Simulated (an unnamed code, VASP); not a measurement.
## TaAs in two plane-wave programs

Aim: how closely do two programs agree when they are given the same cell, functional and k mesh? Of the first pair: The cell is a member of a volume series, scaled by 0.94 from a relaxed one, so a pressure remains. Valence electrons are named where the data sets of a main pair hold unlike numbers.

Method: plane waves, with VASP 6.6.1 beside it; BLYP with D4, in the unnamed code.

## (1) Starting point

Symmetry: I4_1md, No. 109, tetragonal system. Conventional cell: a = 3.399 Å, b = 3.399 Å, c = 11.569 Å, α = 90.00°, β = 90.00°, γ = 90.00°. Ta has 6 As at 2.58 to 2.59 Å nearest. Nearest to As lie 6 Ta at 2.58 to 2.59 Å. Farther neighbours are not listed.

As a file:

```
Ta As
1.0
    -1.69946    1.69946    5.78433
     1.69946   -1.69946    5.78433
     1.69946    1.69946   -5.78433
Ta As
2 2
Cartesian
  0.0000 0.0000 5.7848
  1.6995 0.0000 2.8927
  0.0000 0.0000 0.9551
  0.0000 1.6995 3.8472
```

## (2) VASP: single point, BLYP with D4, volume scaled by 0.94

With cell and atoms fixed, the geometry can't cause a difference; cores, projectors, grids and the points listed under the comparison can.

Lines of VASP's logs that name or quote its potential files are left out.

The input, INCAR:

```
SYSTEM = TaAs
PREC = Accurate
ENCUT = 400
EDIFF = 1E-06
NELM = 100
ISMEAR = 0
SIGMA = 0.05
LREAL = .FALSE.
ALGO = Normal
GGA = B5
ALDAX = 1
AGGAX = 1
AGGAC = 1
ALDAC = 0
IVDW = 13
VDW_S6 = 1
VDW_S8 = 2.34076671
VDW_A1 = 0.44488865
VDW_A2 = 4.0933009
LORBIT = 11
LWAVE = .FALSE.
LCHARG = .FALSE.
KPAR = 2
ISIF = 2
```

The input, POSCAR:

```
TaAs
1.0
   -1.6994632432      1.6994632432      5.7843300189
    1.6994632432     -1.6994632432      5.7843300189
    1.6994632432      1.6994632432     -5.7843300189
Ta As
2 2
Direct
    0.5000429117      0.5000429117      0.0000000000
    0.2500429117      0.7500429117      0.5000000000
    0.0825565083      0.0825565083      0.0000000000
    0.8325565083      0.3325565083      0.5000000000
```

The input, KPOINTS:

```
Automatic mesh
0
Gamma
9 9 9
0 0 0
```

Potentials, in the order of the species: Ta_pv and As (PBE family, release 64).

The run is started by

```bash
> mpirun -np 2 vasp_std
```

Numbers of over 12 decimals in the logs are rounded to 6 here.

The program printed:

```text
[banner, memory and clock lines left out]
running    2 mpi-ranks, on    1 nodes
 distrk:  each k-point on    1 cores,    2 groups
 distr:  one band on    1 cores,    1 groups

 POSCAR found type information on POSCAR TaAs
 POSCAR found :  2 types and       4 ions
|                                                                             |
|               ----> ADVICE to this user running VASP <----                  |
|                                                                             |
|     You enforced a specific xc type in the INCAR file but a different       |
|     [... a line on the potential file left out ...]
|     I HOPE YOU KNOW WHAT YOU ARE DOING!                                     |
|                                                                             |

 LDA part: xc-table for (Slater(with rela. corr.)+VWN5), standard interpolation
 POSCAR, INCAR and KPOINTS ok, starting setup
 FFT: planning ... GRIDC
 FFT: planning ... GRID_SOFT
 FFT: planning ... GRID
 WAVECAR not read
 entering main loop
       N       E                     dE             d eps       ncg     rms          rms(c)
DAV:   1     0.217677020150E+03    0.21768E+03   -0.14712E+04  3016   0.127E+03
DAV:   2    -0.225307756399E+02   -0.24021E+03   -0.23224E+03  3604   0.355E+02
DAV:   3    -0.314201795913E+02   -0.88894E+01   -0.86920E+01  3772   0.617E+01
DAV:   4    -0.315884930648E+02   -0.16831E+00   -0.16664E+00  3852   0.759E+00
DAV:   5    -0.315919436465E+02   -0.34506E-02   -0.34470E-02  3728   0.857E-01    0.224E+01
DAV:   6    -0.298949352560E+02    0.16970E+01   -0.64308E+00  3716   0.156E+01    0.962E+00
DAV:   7    -0.298443336241E+02    0.50602E-01   -0.49878E-01  4160   0.463E+00    0.287E+00
DAV:   8    -0.298352254164E+02    0.91082E-02   -0.63813E-02  3960   0.132E+00    0.286E-01
DAV:   9    -0.298351635331E+02    0.61883E-04   -0.70878E-03  3896   0.490E-01    0.122E-01
DAV:  10    -0.298352294941E+02   -0.65961E-04   -0.88980E-04  3812   0.228E-01    0.115E-02
DAV:  11    -0.298352313849E+02   -0.18908E-05   -0.38033E-05  3952   0.383E-02    0.103E-02
DAV:  12    -0.298352279099E+02    0.34750E-05   -0.17979E-05  3980   0.314E-02    0.232E-03
DAV:  13    -0.298352278749E+02    0.35033E-07   -0.37054E-07  2340   0.467E-03
   1 F= -.33178201E+02 E0= -.33177600E+02  d E =-.120327E-02
```

From OUTCAR (step 2):

```text
ion  position               nearest neighbor table
   1  0.500  0.500  0.000-   4 2.58   4 2.58   3 2.59   3 2.59   3 2.59   3 2.59   2 3.35   2 3.35
                             2 3.35   2 3.35
   2  0.250  0.750  0.500-   3 2.58   3 2.58   4 2.59   4 2.59   4 2.59   4 2.59   1 3.35   1 3.35
                             1 3.35   1 3.35
   3  0.083  0.083  0.000-   2 2.58   2 2.58   1 2.59   1 2.59   1 2.59   1 2.59
   4  0.833  0.333  0.500-   1 2.58   1 2.58   2 2.59   2 2.59   2 2.59   2 2.59

  LATTYP: Found a body centered tetragonal cell.
 ALAT       =     3.3989264864
 C/A-ratio  =     3.4036217271

 Subroutine GETGRP returns: Found  8 space group operations
 (whereof  4 operations were pure point group operations)

The static configuration has the point symmetry C_2v.
 The point group associated with its full space group is C_4v.

 Found     75 irreducible k-points:

   k-points           NKPTS =     75   k-points in BZ     NKDIM =     75   number of bands    NBANDS=     20

   dimension x,y,z NGX =    42 NGY =   42 NGZ =   42
   dimension x,y,z NGXF=    84 NGYF=   84 NGZF=   84

   ENCUT  =  400.0 eV  29.40 Ry    5.42 a.u.  10.21 10.21 10.21*2*pi/ulx,y,z

   NELECT =      32.0000    total number of electrons

 k-points in reciprocal lattice and weights: Automatic mesh
   0.00000000  0.00000000  0.00000000       0.001
   0.11111111 -0.00000000  0.00000000       0.011
   0.22222222  0.00000000  0.00000000       0.011
   0.33333333  0.00000000 -0.00000000       0.011
   0.44444444  0.00000000  0.00000000       0.011
   0.11111111  0.11111111  0.00000000       0.011
   0.22222222  0.11111111 -0.00000000       0.022
   0.33333333  0.11111111 -0.00000000       0.022
   0.44444444  0.11111111  0.00000000       0.022
[...]
-0.44444444  0.44444444  0.44444444       0.005
  -0.44444444 -0.44444444  0.44444444       0.003

 average (electrostatic) potential at core
       1 -35.5743       2 -35.5743       3 -47.1371       4 -47.1371

 E-fermi :   7.8874

 k-point     1 :       0.0000    0.0000    0.0000
  band No.  band energies     occupation
    ...
     12       5.3495      2.00000
     13       5.5056      2.00000
     14       5.8680      2.00000
     15       6.2187      2.00000
     16       6.2187      2.00000
     17       8.8140      0.00000
     18       9.5009      0.00000
     19      10.3536      0.00000
     20      11.1221      0.00000

 k-point     2 :       0.1111   -0.0000    0.0000
  band No.  band energies     occupation
    ...
     12       5.2171      2.00000
     13       5.5686      2.00000
     14       5.8068      2.00000
     15       6.1579      2.00000
     16       6.4838      2.00000
     17       8.5949      0.00000
     18       9.2309      0.00000
     19      10.2385      0.00000
     20      10.7106      0.00000

 k-point     3 :       0.2222    0.0000    0.0000
  band No.  band energies     occupation
    ...
     12       4.9172      2.00000
     13       5.7996      2.00000
     14       5.8866      2.00000
     15       5.9974      2.00000
     16       7.0076      2.00000
     17       8.2960      0.00000
     18       9.0515      0.00000
     19       9.5433      0.00000
     20      10.3257      0.00000

  DFT-D4 for vdW energy calculation

  Edisp (eV):   -3.34297

  Total       5.33539     5.33539     4.64635     0.00000     0.00000     0.00000
  in kB     127.92039   127.92039   111.40019     0.00000     0.00000     0.00000
  external pressure =      122.41 kB  Pullay stress =        0.00 kB

  energy-cutoff  :      400.00
  volume of cell :       66.82
      direct lattice vectors                 reciprocal lattice vectors
    -1.699463243  1.699463243  5.784330019     0.000000000  0.294210541  0.086440434
     1.699463243 -1.699463243  5.784330019     0.294210541  0.000000000  0.086440434
     1.699463243  1.699463243 -5.784330019     0.294210541  0.294210541  0.000000000

 POSITION                                       TOTAL-FORCE (eV/Angst)
 -----------------------------------------------------------------------------------
      0.00000      0.00000      5.78483        -0.000000      0.000000      0.030765
      1.69946     -0.00000      2.89266         0.000000     -0.000000      0.030765
      0.00000      0.00000      0.95507        -0.000000      0.000000     -0.030765
      0.00000      1.69946      3.84723         0.000000     -0.000000     -0.030765
 -----------------------------------------------------------------------------------
    total drift:                                0.000001      0.000001      0.000343

  FREE ENERGIE OF THE ION-ELECTRON SYSTEM (eV)
  ---------------------------------------------------
  free  energy   TOTEN  =       -33.1782013071 eV

  energy  without entropy=      -33.1769980332  energy(sigma->0) =      -33.17759967

 total charge
# of ion       s       p       d       tot
------------------------------------------
    1        0.279   6.171   2.490   8.939
    2        0.279   6.171   2.490   8.939
    3        1.208   1.746   0.088   3.042
    4        1.208   1.746   0.088   3.042
--------------------------------------------------
tot          2.974  15.834   5.155  23.963

[... 3 further parts left out ...]
```

The PAW data sets were made with PBE, which is usual practice but a small mismatch for other functionals. The scan keeps the cell's shape and the fractional positions fixed.

## (3) the unnamed code: single point, BLYP with D4, volume scaled by 0.94

The unnamed code runs on its default PAW (the set named soft_2) files.

The same cell, functional (in two slightly different forms), mesh and smearing now go to the unnamed code, which takes its cutoff from its data sets.

The input, input.yaml:

```yaml
crystal:
  lattice:
    - [-1.6994632432, 1.6994632432, 5.7843300189]
    - [1.6994632432, -1.6994632432, 5.7843300189]
    - [1.6994632432, 1.6994632432, -5.7843300189]
  atoms:
    - { symbol: Ta, position: [0.5000429117, 0.5000429117, 0.0] }
    - { symbol: Ta, position: [0.2500429117, 0.7500429117, 0.5] }
    - { symbol: As, position: [0.0825565083, 0.0825565083, 0.0] }
    - { symbol: As, position: [0.8325565083, 0.3325565083, 0.5] }
hamiltonian:
  xc: blyp
  pseudopotentials: { kind: paw }
  dispersion: d4
kpoints:
  mp_grid: { grid: [9, 9, 9] }
scf:
  occupations: { method: gaussian, width: 0.05 }
  n_extra_bands: 5
output:
  forces: true
  stress: true
  eigenvalues: true
  write_density: true
  write_potential: true
  elf: true
  volumetric_format: npy
```

The run is started by

```bash
> dft run input.yaml --threads 2 --pin off --max-ram 4608MiB --backend cpu --events-out ev --progress --plain --runs-dir out
```

The program printed:

```text
basis.fft_grid_basis auto: the FFT boxes are laid along the combinations [[1, -1, 0], [0, 1, 0], [1, 0, 1]] of the cell's own vectors, 4.807, 6.264 and 3.399 Å long. The dense box has 36×45×24 points. Along the cell's own vectors, as sized, it would have 45×45×45, 2.34 times as many. Of the 8 symmetry operations that the crystal satisfies within crystal.symmetry.tolerance (time reversal apart; of a slab, those that k [...]
scf.n_extra_bands = 5 over 28 filled bands (N_el = 56.0): the run solves 33 bands
Engine: dft, aarch64-unknown-linux-gnu
Pseudopotentials: kind: paw
Pseudopotential: Ta, paw, valence charge 13, recommended cutoff 420 eV (normal), Ta.paw
Pseudopotential: As, paw, valence charge 15, recommended cutoff 420 eV (normal), As.paw
Functional definition: BLYP
  parameter beta = 0.0042
  parameter a = 0.04918
  parameter b = 0.132
  parameter c = 0.2533
  parameter d = 0.349
  exchange = b88_x(beta = beta)
  correlation = lyp_c(a = a, b = b, c = c, d = d)
Crystal: 4 atoms, lattice volume = 66.825 Å³
Basis set: ecut = 420 eV, 1323 PW (Γ), FFT grids on a1−a2, a2, a1+a3, exchange–correlation on 72×90×48 points (8 copies of the dense FFT grid, shifted against one another)
Bands: 33, of which v1, the nominal top of the filled ones, is band 28 counted from 1 (27 counted from 0)
Symmetry: 8 space group operations
Space group: I41md (ITA 109), of the structure as read, at distance tolerance 4.1e-5 Å
k-points: 75 of 729 (time reversal used)
Non-local potential: Ta, projectors of the file, l = 0: 3, l = 1: 2, l = 2: 2, l = 3: 1
Non-local potential: As, projectors of the file, l = 0: 2, l = 1: 2, l = 2: 3, l = 3: 1
PAW form: soft (Blöchl's): semilocal exchange-correlation on the pseudo side does not see the compensation charge
PAW frozen core: Ta, regenerated for the run's functional, and the local potential with it (the file was generated under x = pbe(κ = 0.804, μ = 0.219515), c = pbe(β = 0.066725))
PAW frozen core: As, regenerated for the run's functional, and the local potential with it (the file was generated under x = pbe(κ = 0.804, μ = 0.219515), c = pbe(β = 0.066725))
PAW one-centre angular grid: Ta, 590 points (default); XC on 64 Gauss nodes
PAW one-centre angular grid: As, 590 points (default); XC on 64 Gauss nodes
Initial density: superposition of atomic densities (neutral atoms: chi_scale 0, normalization atom), corrected by the library's trained network
Initial wavefunctions: pseudopotential atomic-orbital guess
Functional: x = b88, c = lyp
SCF iter   1: F=—  HF=-29650.328252 eV  |F-HF|=—  |Δ(HF+E_count)|=         —  Δρ=1.28e-2  dr2=1.09e-1  ethr=1.77e-3  ⟨swp⟩=6.0  Hψ=9889  notcnv=0
preconditioner: auto → Kerker (q_TF=auto, 2.649 Å⁻¹)  [metal: Δε(μ)=0.018 eV  Ē_g=7.452 eV  σ=0.050 eV  W_gap=0.20  n_scr=24 (ndim 8)  ℏωp=20.3 eV  f_vac=0.000  D(μ)=0.86/eV (n_scr^D=2)]
SCF iter   2: F=—  HF=-29650.309965 eV  |F-HF|=—  |Δ(HF+E_count)|=   1.83e-2  Δρ=7.30e-3  dr2=3.54e-2  ethr=1.95e-4  ⟨swp⟩=2.0  Hψ=3378  notcnv=0  defer=60
SCF iter   3: F=—  HF=-29650.302824 eV  |F-HF|=—  |Δ(HF+E_count)|=   7.14e-3  Δρ=1.92e-3  dr2=3.17e-3  ethr=6.32e-5  ⟨swp⟩=2.8  Hψ=4228  notcnv=0  defer=60
SCF iter   4: F=—  HF=-29650.301349 eV  |F-HF|=—  |Δ(HF+E_count)|=   1.48e-3  Δρ=7.83e-4  dr2=5.03e-4  ethr=5.66e-6  ⟨swp⟩=2.0  Hψ=4339  notcnv=0  defer=60
SCF iter   5: F=—  HF=-29650.301260 eV  |F-HF|=—  |Δ(HF+E_count)|=   8.82e-5  Δρ=1.85e-4  dr2=2.59e-5  ethr=8.97e-7  ⟨swp⟩=2.1  Hψ=3131  notcnv=0  defer=60
SCF iter   6: F=—  HF=-29650.301270 eV  |F-HF|=—  |Δ(HF+E_count)|=   9.80e-6  Δρ=4.54e-5  dr2=1.66e-6  ethr=4.63e-8  ⟨swp⟩=2.0  Hψ=3164  notcnv=0  defer=60
SCF iter   7: F=-29650.301271 eV  HF=-29650.301271 eV  |F-HF|=1.87e-8  |Δ(HF+E_count)|=   6.88e-7  Δρ=7.70e-6  dr2=2.92e-8  ethr=1.79e-10  ⟨swp⟩=10.9  Hψ=17050  notcnv=0
SCF 1 converged in 7 iterations: F = -29650.301271 eV  dr2 = 2.92e-8
  greatest PAW one-centre occupation: 1.000 electrons in one spin orbital (limit 2), on the Ta atom at site 1 (counted from 0), in its partial waves of l = 0
SCF converged after 7 iterations
Free energy (F): -29650.301271 eV
Harris-Foulkes:  -29650.301271 eV  (|F-HF|=1.87e-8)
Internal energy: -29650.300085 eV  (E = F + TS)
E sigma→0 (E₀):  -29650.300678 eV
Entropy (-TS):   -0.001186 eV (-0.296 meV/atom)
Fermi energy:    18.342781 eV
--- Per-component energies (eV) ---
  E_band       = -482.022329
  E_kinetic    = 952.786349
  E_local      = -3934.277086  (includes V_loc(G=0)·N_el)
  E_nonlocal   = -1315.899504
  E_hartree    = 2070.098963
  E_xc         = -590.975818
  E_vxc        = -561.463749  (∫ρ·V_xc dr)
  E_paw        = -20545.604335  (= ΣΔE_a)
  E_vpaw       = 236.631195  (= ΣTr[D̂ρ^β])
  E_aug_tail   = 0.000347  (compensation charges beyond the density's cutoff)
  E_ewald      = -6283.946118
  E_disp       = -3.343504  (pairwise vdW)
  E_core_change = 0.860622  (= ΣΔE_core)
  E_smearing   = -0.001186  (= −TS)
  E_closure    = -0.000000  (closes the sum)
  Σ components = -29650.301271   (vs F -29650.301271, Δ=0.00e0)
--- Forces (eV/Å), atoms counted from 1 ---
  atom   1  Ta    -0.00000000     0.00000000     0.02530479
  atom   2  Ta     0.00000000     0.00000000     0.02530479
  atom   3  As    -0.00000000     0.00000000    -0.02533311
  atom   4  As    -0.00000000    -0.00000000    -0.02533311
  max |Σ_I F_I| component: 5.67e-5 eV/Å
--- Stress (GPa, compression-positive) ---
       11.218809       0.000000       0.000000
        0.000000      11.218809      -0.000000
        0.000000      -0.000000       9.809564
  P = ⅓ Tr σ = 10.7491 GPa (107.491 kbar)
--- Band table (eV; the first three rows and the last of 75) ---
  k-point 0: bands = [... 24 lower, 15.9699, 16.3321, 16.6642, 16.6642, 19.2744, 19.9606, 20.7957, 21.5544, ... 1 higher]
  k-point 1: bands = [... 24 lower, 15.5086, 16.2472, 16.9579, 17.1171, 18.7992, 19.2797, 21.0119, 21.0836, ... 1 higher]
  k-point 2: bands = [... 24 lower, 14.8747, 16.3648, 17.3506, 17.6290, 18.4138, 19.1481, 20.3323, 21.5921, ... 1 higher]
  k-point 74: bands = [... 24 lower, 15.3915, 15.9869, 16.9122, 17.7003, 19.1571, 20.2637, 20.2793, 20.7781, ... 1 higher]
```

It took 21 s on 2 threads of Arm Neoverse N1, shared host; peak memory 0.41 GiB.

In the SCF lines HF is the Harris–Foulkes energy and dr2 the Hartree energy of the density residual, in eV; the loop may stop once dr2 is under the threshold and the program's other checks hold. Hψ counts applications of the Hamiltonian.

The run ends at a pressure of 10.75 GPa, with forces up to 0.025 eV/Å.

## (4) Comparison

Known differences besides the potentials themselves: the data sets hold 56 valence electrons in the unnamed code (on its default PAW (the set named soft_2) files) and 32 in VASP; the cutoff is 420 eV in the unnamed code and 400 eV in VASP; the unnamed code makes its cores anew for this functional, VASP keeps those of its PBE data sets; VASP leaves aspherical gradient terms in its spheres out (LASPH is not set), the unnamed code keeps them; VASP's log shows a relativistic correction to its local exchange, the unnamed code's none. Total energies have different zeros and are not compared.

Compared:

| quantity | unnamed code | VASP | difference |
| --- | --- | --- | --- |
| pressure (GPa) | 10.75 | 12.24 | -1.49 |

The largest component of a force difference here is 5 meV/Å.

## (5) What the set-up changes

Further runs change the set-up of one program: the unnamed code's method, potentials or start, or VASP's data sets, cutoff or form of LDA. The table gives the unnamed code less VASP for each quantity, since a change that brings one quantity closer may part another.

| run | r.m.s. force difference (meV/Å) | pressure (GPa) |
| --- | --- | --- |
| as above | 3.1 | -1.5 |
| cores kept as stored | 3.0 | -1.4 |
| unnamed code's larger PAW set (cutoff 640 eV) | 3.3 | -1.5 |
| norm-conserving potentials (cutoff 1143 eV) | 4.2 | -2.1 |

Wall times of the further runs, in the table's order: the unnamed code 13 s, the unnamed code 74 s and the unnamed code 41 s, on 2 threads of Arm Neoverse N1, shared host.

[end of part 1 of 2]

[Lines on the potential files, build, host, timing and source positions are cut from VASP's logs without a mark.]

[Logs are printed without paths, hosts, clocks, repeated set-up lines and the standing remarks that a program may print on its own settings, such as how far it seeks lower states.]

[Hosts, paths, dates, database ids (printed as entryN), source tags and the programs' standing remarks are cut or masked in the printed files.]

[VASP runs that did not converge can be left out without a line of their own.]
